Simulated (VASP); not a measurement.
# Li27O14 (a cell with a defect) in VASP: notebook, part 2 of 2

VASP 6.6.1. Earlier steps stand in the parts before.

## 3. Single point, PBE0, collinear spin

POSCAR

```
Li27O14
1.0
    0.0000000000      6.8671892579      6.8671892579
    6.8671892579      0.0000000000      6.8671892579
    6.8671892579      6.8671892579      0.0000000000
Li O
54 28
Direct
    0.2499855357      0.2498582616      0.2505755021
    0.0843341638      0.0855495912      0.0862478906
    0.2498968696      0.2545686710      0.5812122421
    0.0840385320      0.0852452364      0.4118632012
    0.2498954005      0.2498974822      0.9165445108
    0.0824310334      0.0865429133      0.7488736262
    0.2498948025      0.5804795536      0.2552963530
    0.0840107744      0.4111691230      0.0859573252
    0.2495736390      0.5801791692      0.5809174887
    0.0839350626      0.4158809627      0.4165775401
    0.2514737968      0.5791964684      0.9183118410
    0.0840198299      0.4158302784      0.7506303474
    0.2498877206      0.9158096243      0.2506248856
    0.0824576737      0.7481769091      0.0872109902
    0.2515017507      0.9175530034      0.5799277502
    0.0840316547      0.7499241350      0.4165241991
    0.2518379903      0.9171984297      0.9179626054
    0.0820694925      0.7485270876      0.7492100342
    0.5842233680      0.2503331067      0.2510666336
    0.4169807095      0.0828480237      0.0835535049
    0.5843788795      0.2501692661      0.5813424006
    0.4192874957      0.0852561146      0.4118699340
    0.5839686059      0.2498525597      0.9166069919
    0.4193292711      0.0852084229      0.7506241147
    0.5843685431      0.5806065018      0.2509104052
    0.4192897907      0.4111861413      0.0859535013
    0.5896830524      0.5801056153      0.5808412021
    0.4191289924      0.4154491055      0.4161494185
    0.5886962604      0.5804570783      0.9166341616
    0.4196856740      0.4101244258      0.7509214590
    0.5839828759      0.9158735715      0.2505806956
    0.4193347615      0.7499147702      0.0859136217
    0.5887053488      0.9158944989      0.5811915626
    0.4196876349      0.7502347176      0.4108035010
    0.5839958160      0.9158237697      0.9165525549
    0.4208106256      0.7483864455      0.7490942217
    0.9147927756      0.2502753504      0.2510219825
    0.7442428362      0.0856308927      0.0863222167
    0.9146330029      0.2545454109      0.5812099023
    0.7495517129      0.0851165505      0.4162534200
    0.9142368103      0.2555990071      0.9162528476
    0.7452275400      0.0852613947      0.7505497160
    0.9146444326      0.5804878298      0.2552704808
    0.7495520248      0.4155604296      0.0858216139
    0.9169408370      0.5828873413      0.5836031931
    0.7497033409      0.4154067589      0.4160925576
    0.9145961268      0.5805218057      0.9165440458
    0.7499530734      0.4158811031      0.7505608321
    0.9142397641      0.9155065428      0.2563351541
    0.7452137214      0.7498288786      0.0859765853
    0.9145852442      0.9158133796      0.5812500956
    0.7499517676      0.7498552627      0.4165780156
    0.9131171263      0.9173177162      0.9181177581
    0.7499226147      0.7498993208      0.7506165091
   -0.0069146281      0.0066826044      0.0074037190
   -0.0001140016     -0.0000425959      0.3336311060
   -0.0054849300      0.0052616245      0.6612323210
   -0.0001155257      0.3329150800      0.0006779462
   -0.0001111690      0.3328493962      0.3335643382
    0.0003851325      0.3324680369      0.6671526808
   -0.0054869744      0.6605219977      0.0059803940
    0.0003838792      0.6664337904      0.3331894779
    0.0005192042      0.6662912558      0.6670082133
    0.3334052100     -0.0005595053      0.0001581299
    0.3335401834     -0.0007017883      0.3339703163
    0.3394080134      0.0052048949      0.6611841836
    0.3335410960      0.3332519920      0.0000137623
    0.3340390126      0.3328820989      0.3335953773
    0.3340377923      0.3328134784      0.6664924424
    0.3394042903      0.6604714948      0.0059223014
    0.3340408465      0.6657705116      0.3335295878
    0.3408364619      0.6590499334      0.6597578030
    0.6673283424     -0.0005524538      0.0001644853
    0.6669041530     -0.0000273049      0.3336459645
    0.6669572468     -0.0000541706      0.6665044703
    0.6669026546      0.3329330374      0.0006896316
    0.6669596832      0.3328680255      0.3335812592
    0.6670117850      0.3328010401      0.6664834763
    0.6669561993      0.6657806979      0.0006703216
    0.6670121251      0.6657631266      0.3335161384
    0.6665932104      0.6662838943      0.6669992324
    0.1669626555      0.8328903151      0.8335286067
```

INCAR.step1

```
PREC = Accurate
ENCUT = 520
EDIFF = 1E-5
ISMEAR = -1
SIGMA = 0.01
LREAL = Auto
LASPH = True
NELM = 150
ALGO = Normal
ISIF = 2
LWAVE = True
LCHARG = False
ISPIN = 2
MAGMOM = 0 0 0 0 0 0 0 0 0 0 0 0 0 0 0 0 0 0 0 0 0 0 0 0 0 0 0 0 0 0 0 0 0 0 0 0 0 0 0 0 0 0 0 0 0 0 0 0 0 0 0 0 0 0 -0.33 0 0.29 0 0.01 0 0.29 0 0 0 0 0.29 0 0.01 0 0.29 0 -0.33 0 0 0.01 0 0 0 0.01 0 0 0.55
LORBIT = 11
NUPDOWN = 1.0
GGA = PE
NELECT = 329.0
NBANDS = 216
LUSENCCL = False
```

INCAR.step2

```
PREC = Accurate
ENCUT = 520
EDIFF = 1E-6
ISMEAR = -1
SIGMA = 0.01
LREAL = Auto
LASPH = True
NELM = 150
ALGO = Normal
ISIF = 2
LWAVE = False
LCHARG = False
ISPIN = 2
MAGMOM = 0 0 0 0 0 0 0 0 0 0 0 0 0 0 0 0 0 0 0 0 0 0 0 0 0 0 0 0 0 0 0 0 0 0 0 0 0 0 0 0 0 0 0 0 0 0 0 0 0 0 0 0 0 0 -0.33 0 0.29 0 0.01 0 0.29 0 0 0 0 0.29 0 0.01 0 0.29 0 -0.33 0 0 0.01 0 0 0 0.01 0 0 0.55
LORBIT = 11
NUPDOWN = 1.0
GGA = PE
LHFCALC = True
AEXX = 0.25
PRECFOCK = Fast
ISTART = 1
NELECT = 329.0
NBANDS = 216
LUSENCCL = False
```

KPOINTS

```
Automatic mesh
0
Gamma
  1 1 1
```

Potentials or basis: VASP PAW PBE potentials, release 64 (Li_sv, O).

The run is started by

```console
cat potpaw_PBE.64/Li_sv/POTCAR potpaw_PBE.64/O/POTCAR > POTCAR
cp INCAR.step1 INCAR
mpirun -np 1 vasp_gam > vasp.out
cp INCAR.step2 INCAR
mpirun -np 1 vasp_gam > vasp.out
```

OUTCAR:

```text
PREC = Accurate
   ENCUT = 520
   EDIFF = 1E-6
   ISMEAR = -1
   LREAL = Auto
   LASPH = True
   NELM = 150
   ISIF = 2
   ISPIN = 2
   LORBIT = 11
   NUPDOWN = 1.0
   GGA = PE
   LHFCALC = True
   AEXX = 0.25
   PRECFOCK = Fast
   ISTART = 1
   NELECT = 329.0

 ion  position               nearest neighbor table
   1  0.250  0.250  0.251-  59 1.98  68 1.98  65 1.99  67 1.99   4 2.27   8 2.27  22 2.27  26 2.27
                            10 2.28  20 2.29
   2  0.084  0.086  0.086-  58 1.96  56 1.96  55 1.98  64 1.98  37 2.26   5 2.27  13 2.27  17 2.31
                            41 2.34  49 2.34
   3  0.250  0.255  0.581-  68 1.96  69 1.96  66 1.98  60 1.98  28 2.27  10 2.27  12 2.27   6 2.30
                            22 2.33  24 2.33
   4  0.084  0.085  0.412-  59 1.96  56 1.96  57 1.98  65 1.98  37 2.27   1 2.27  13 2.27  15 2.30
                            39 2.33  51 2.33
   5  0.250  0.250  0.917-  58 1.98  69 1.98  64 1.99  67 1.99   2 2.27  30 2.27  24 2.27   8 2.27
                            12 2.28  20 2.29
   6  0.082  0.087  0.749-  60 1.95  82 2.01  57 2.04  66 2.04  55 2.05  39 2.30   3 2.30  41 2.31
                            15 2.32  17 2.32  53 2.32
   7  0.250  0.580  0.255-  68 1.96  71 1.96  70 1.98  62 1.98  28 2.27  10 2.27  16 2.27  14 2.30
                            26 2.33  32 2.33
   8  0.084  0.411  0.086-  59 1.96  58 1.96  61 1.98  67 1.98  37 2.27   1 2.27   5 2.27  11 2.30
                            43 2.33  47 2.33
   9  0.250  0.580  0.581-  69 1.96  71 1.96  72 1.98  63 1.98  28 2.26  12 2.27  16 2.27  18 2.31
[... 143 lines left out ...]
  81  0.667  0.666  0.667-  36 1.95  27 1.98  33 1.98  29 1.98  45 1.99  48 1.99  52 1.99  54 1.99

  82  0.167  0.833  0.834-  18 2.01  15 2.01  17 2.01   6 2.01  14 2.01  11 2.01  53 2.01  36 2.01

  LATTYP: Found a face centered cubic cell.
 ALAT       =    13.7343785158

  Lattice vectors:

 A1 = (   0.0000000000,   6.8671892579,   6.8671892579)
 A2 = (   6.8671892579,   0.0000000000,   6.8671892579)
 A3 = (   6.8671892579,   6.8671892579,   0.0000000000)

Analysis of symmetry for initial positions (statically):
=====================================================================
 Subroutine PRICEL returns:
 Original cell was already a primitive cell.

 Routine SETGRP: Setting up the symmetry group for a
 face centered cubic supercell.

 Subroutine GETGRP returns: Found  1 space group operations
 (whereof  1 operations were pure point group operations)
 out of a pool of 48 trial point group operations.

The static configuration has the point symmetry C_1 .

Analysis of symmetry for dynamics (positions and initial velocities):
=====================================================================
 Subroutine PRICEL returns:
 Original cell was already a primitive cell.

 Routine SETGRP: Setting up the symmetry group for a
 face centered cubic supercell.

 Subroutine GETGRP returns: Found  1 space group operations
 (whereof  1 operations were pure point group operations)
 out of a pool of 48 trial point group operations.

The dynamic configuration has the point symmetry C_1 .

Analysis of structural, dynamic, and magnetic symmetry:
=====================================================================
 Subroutine PRICEL returns:
 Original cell was already a primitive cell.

 Routine SETGRP: Setting up the symmetry group for a
[... 237 lines left out ...]
  Thomas-Fermi vector in A             =   2.437041
   LORBIT       =     11    0 simple, 1 ext, 2 COOP (PROOUT), +10 PAW based schemes
   GGA     = PE    functional components
   LHFCALC =     T    Hartree Fock is set to
   PRECFOCK=fast      Normal, Fast or Accurate (Low or Medium for compatibility)
   ENCUT4O =  -1.0   cutoff for four orbital integrals eV
   NKREDX  =     1    reduce k-point grid by
   NKREDY  =     1    reduce k-point grid by
   NKREDZ  =     1    reduce k-point grid by
   AEXX    =    0.2500 exact exchange contribution
   HFSCREEN=    0.0000 screening length (either q_TF or 0.3 A-1)
   HFSCREENC=   0.0000 screening length for correlation (either q_TF or 0.3 A-1)
   ENCUTFOCK=  -1.0 apply spherical cutoff to Coloumb kernel
   IVDW    =     0    specifies the selected vdW correction
   LEPSILON=     F    determine dielectric tensor
   LRPA    =     F    only Hartree local field effects (RPA)
 spin polarized calculation
  energy-cutoff  :      520.00
  volume of cell :      647.69
 maximum number of plane-waves:      8739
  NGX = 40; NGY = 40; NGZ = 40

 number of electron     329.0000031 magnetization       1.0000000

 Free energy of the ion-electron system (eV)
  ---------------------------------------------------
  ext. energy  EPLUGINS =         0.00000000
  ---------------------------------------------------
  free energy    TOTEN  =      -482.11039090 eV

  energy without entropy =     -482.11039090  energy(sigma->0) =     -482.11039090

 E-fermi :   0.2574     XC(G=0):  -7.7730

 val. band max:       -0.0563418573   @ k =   0.0000   0.0000   0.0000
 cond. band min:       2.3790870615   @ k =   0.0000   0.0000   0.0000
 fundamental gap:      2.4354289188
 Fermi energy:         0.2574085079

 spin component 1

 k-point     1 :       0.0000    0.0000    0.0000
  band No.  band energies     occupation
      1     -45.6990      1.00000
      2     -45.6370      1.00000
      3     -45.6364      1.00000
      4     -45.6352      1.00000
      5     -45.5825      1.00000
      6     -45.5821      1.00000
[... 168 lines left out ...]
    175       9.8574      0.00000
    176       9.8584      0.00000
 Fermi energy:         0.2574085079

 spin component 2

 k-point     1 :       0.0000    0.0000    0.0000
  band No.  band energies     occupation
      1     -45.7048      1.00000
      2     -45.6429      1.00000
      3     -45.6424      1.00000
      4     -45.6414      1.00000
      5     -45.5886      1.00000
      6     -45.5881      1.00000
[... 168 lines left out ...]
    175       9.8476      0.00000
    176       9.8802      0.00000
 [bands above 176 left out]

------------------------ aborting loop because EDIFF is reached ----------------------------------------

  FORCE on cell =-STRESS in cart. coord.  units (eV):
  Direction    XX          YY          ZZ          XY          YZ          ZX
  --------------------------------------------------------------------------------------
  -------------------------------------------------------------------------------------
  Total       -2.5031236     -2.6365914     -2.6334687     -0.0491438     -0.0378122     -0.0403788
  in kB       -6.1919269     -6.5220838     -6.5143591     -0.1215659     -0.0935353     -0.0998843
  external PRESSURE =      -6.4094566 kB  Pullay stress =       0.0000000 kB

 VOLUME and BASIS-vectors are now :
 -----------------------------------------------------------------------------
  energy-cutoff  :      520.00
  volume of cell :      647.69
      direct lattice vectors                 reciprocal lattice vectors
     0.000000000  6.867189258  6.867189258    -0.072809993  0.072809993  0.072809993
     6.867189258  0.000000000  6.867189258     0.072809993 -0.072809993  0.072809993
     6.867189258  6.867189258  0.000000000     0.072809993  0.072809993 -0.072809993

 POSITION                                       TOTAL-FORCE (eV/Angst)
 -----------------------------------------------------------------------------------
      3.43657      3.43745      3.43252         0.001855      0.004157     -0.000829
      1.17977      1.17142      1.16662        -0.001365     -0.004460     -0.005543
      5.73947      5.70738      3.46426         0.000823      0.002019      0.005688
      3.41374      3.40545      1.16250         0.000087     -0.004273     -0.004012
      8.01018      8.01016      3.43217        -0.000862      0.001981     -0.000369
      5.73696      5.70873      1.16038        -0.000328      0.002633     -0.001601
[... 74 lines left out ...]
      9.15591      9.15803      9.15312        -0.004096      0.001243      0.002328
     11.44361      6.87056      6.86618        -0.000707     -0.001055      0.000630
 -----------------------------------------------------------------------------------
    total drift:                               -0.001058      0.007031     -0.001588

  FREE ENERGIE OF THE ION-ELECTRON SYSTEM (eV)
  ---------------------------------------------------
  free  energy   TOTEN  =      -482.1103909001 eV

  energy  without entropy=     -482.1103909001  energy(sigma->0) =     -482.11039090

 total charge

# of ion       s       p       d       tot
------------------------------------------
    1        2.034   0.092   0.000   2.126
    2        2.035   0.094   0.000   2.129
    3        2.035   0.094   0.000   2.128
    4        2.035   0.094   0.000   2.128
    5        2.034   0.093   0.000   2.127
    6        2.031   0.086   0.000   2.117
[... 74 lines left out ...]
   81        1.538   3.537   0.000   5.075
   82        1.622   3.230   0.000   4.852
--------------------------------------------------
tot        153.095 103.321   0.000 256.416

 magnetization (x)

# of ion       s       p       d       tot
------------------------------------------
    1       -0.000  -0.000   0.000  -0.000
    2        0.000   0.000   0.000   0.000
    3        0.000   0.000   0.000   0.000
    4        0.000   0.000   0.000   0.000
    5        0.000   0.000   0.000   0.000
    6       -0.001  -0.002   0.000  -0.002
[... 74 lines left out ...]
   81        0.000   0.000   0.000   0.000
   82        0.006   0.467   0.000   0.473
--------------------------------------------------
tot          0.016   0.880   0.000   0.897
```

It took 4.3 min on 1 × NVIDIA H100 80GB with 1 thread of Intel Xeon Platinum 8481C at 2.70GHz (Sapphire Rapids), shared host; peak memory 1.6 GiB.

What came out:

```yaml
Free_energy: -482.1104 eV
Largest_force: 0.013 eV/Å
Net_moment: 1.00 μB per cell
Site_moments: Li -0.00, +0.00 (each value once); O -0.29, -0.00, +0.25, +0.01, +0.00, +0.47 (each value once) μB
Valence_electrons_inside_the_program's_atomic_spheres: Li 2.13, 2.12 (each value once); O 5.02, 5.08, 5.03, 5.01, 4.85 (each value once)
```

Forces on the atoms (eV/Å):
```
Li   0.002  0.004 -0.001
Li  -0.001 -0.004 -0.006
Li   0.001  0.002  0.006
Li   0.000 -0.004 -0.004
Li  -0.001  0.002  0.000
Li   0.000  0.003 -0.002
Li  -0.004  0.003  0.005
Li   0.003 -0.004 -0.003
Li   0.000  0.005  0.004
Li   0.000  0.002 -0.001
Li  -0.001  0.000 -0.001
Li  -0.002 -0.002 -0.002
Li   0.000  0.002  0.004
Li   0.000  0.002 -0.001
Li   0.000 -0.001  0.000
Li  -0.002  0.003 -0.001
Li   0.007  0.000  0.001
Li  -0.006  0.002 -0.001
Li   0.003  0.002  0.004
Li  -0.002  0.003 -0.003
Li  -0.001  0.000  0.002
Li   0.000  0.001  0.003
Li  -0.002  0.005  0.005
Li  -0.005 -0.002  0.001
Li  -0.003  0.002 -0.001
Li   0.002  0.001  0.002
Li   0.003 -0.002  0.000
Li  -0.005  0.001  0.002
Li   0.004  0.002 -0.001
Li   0.000 -0.004  0.001
Li  -0.001  0.001  0.000
Li  -0.005  0.003 -0.004
Li   0.003 -0.001  0.001
Li  -0.003  0.003 -0.004
Li   0.003  0.003  0.000
Li  -0.002 -0.001 -0.003
Li   0.002 -0.001  0.000
Li  -0.002  0.001 -0.001
Li   0.001 -0.004  0.001
Li   0.002 -0.001 -0.001
Li   0.001  0.003  0.000
Li  -0.002 -0.003 -0.003
Li  -0.003 -0.002 -0.001
Li   0.003  0.000 -0.003
Li  -0.002  0.006  0.000
Li  -0.002 -0.003 -0.003
Li   0.003  0.004 -0.002
Li  -0.001  0.003 -0.004
Li   0.001 -0.003  0.006
Li  -0.003 -0.001 -0.004
Li   0.004 -0.003  0.003
Li  -0.002 -0.001 -0.002
Li   0.001  0.003  0.005
Li   0.001  0.004 -0.003
O   -0.008  0.002  0.002
O   -0.004  0.004 -0.001
O   -0.002  0.003  0.001
O   -0.005 -0.003  0.005
O    0.003  0.006  0.008
O    0.002 -0.007  0.003
O   -0.002  0.002  0.002
O    0.001  0.001 -0.003
O   -0.001 -0.005 -0.002
O    0.002  0.001  0.002
O    0.000 -0.004  0.005
O    0.002 -0.002 -0.002
O    0.000  0.003 -0.001
O    0.000 -0.010 -0.008
O    0.006 -0.002 -0.004
O    0.002 -0.002 -0.002
O    0.007 -0.006  0.000
O    0.007 -0.002 -0.002
O    0.005 -0.005 -0.003
O   -0.005 -0.002 -0.004
O    0.000  0.004 -0.004
O   -0.006 -0.007  0.000
O    0.001 -0.001  0.000
O    0.006  0.003  0.002
O    0.001 -0.007  0.007
O    0.006  0.000  0.005
O   -0.004  0.001  0.002
O   -0.001 -0.001  0.001
```

Caveat: the k points lie up to 0.79 Å⁻¹ apart; the cell carries a net charge on a neutralising background, which shifts energy and pressure; the cell is charged against a uniform background, so pressure and absolute levels hang on convention; the cutoff is under 1.25 times the usual one of these potentials, so pressure, stress and relaxed cells hold a basis-set (Pulay) error; the PAW data sets were made with another functional, which shifts forces and pressure a little; the total moment is fixed, so each spin has its own Fermi level and the state may be an excited one.
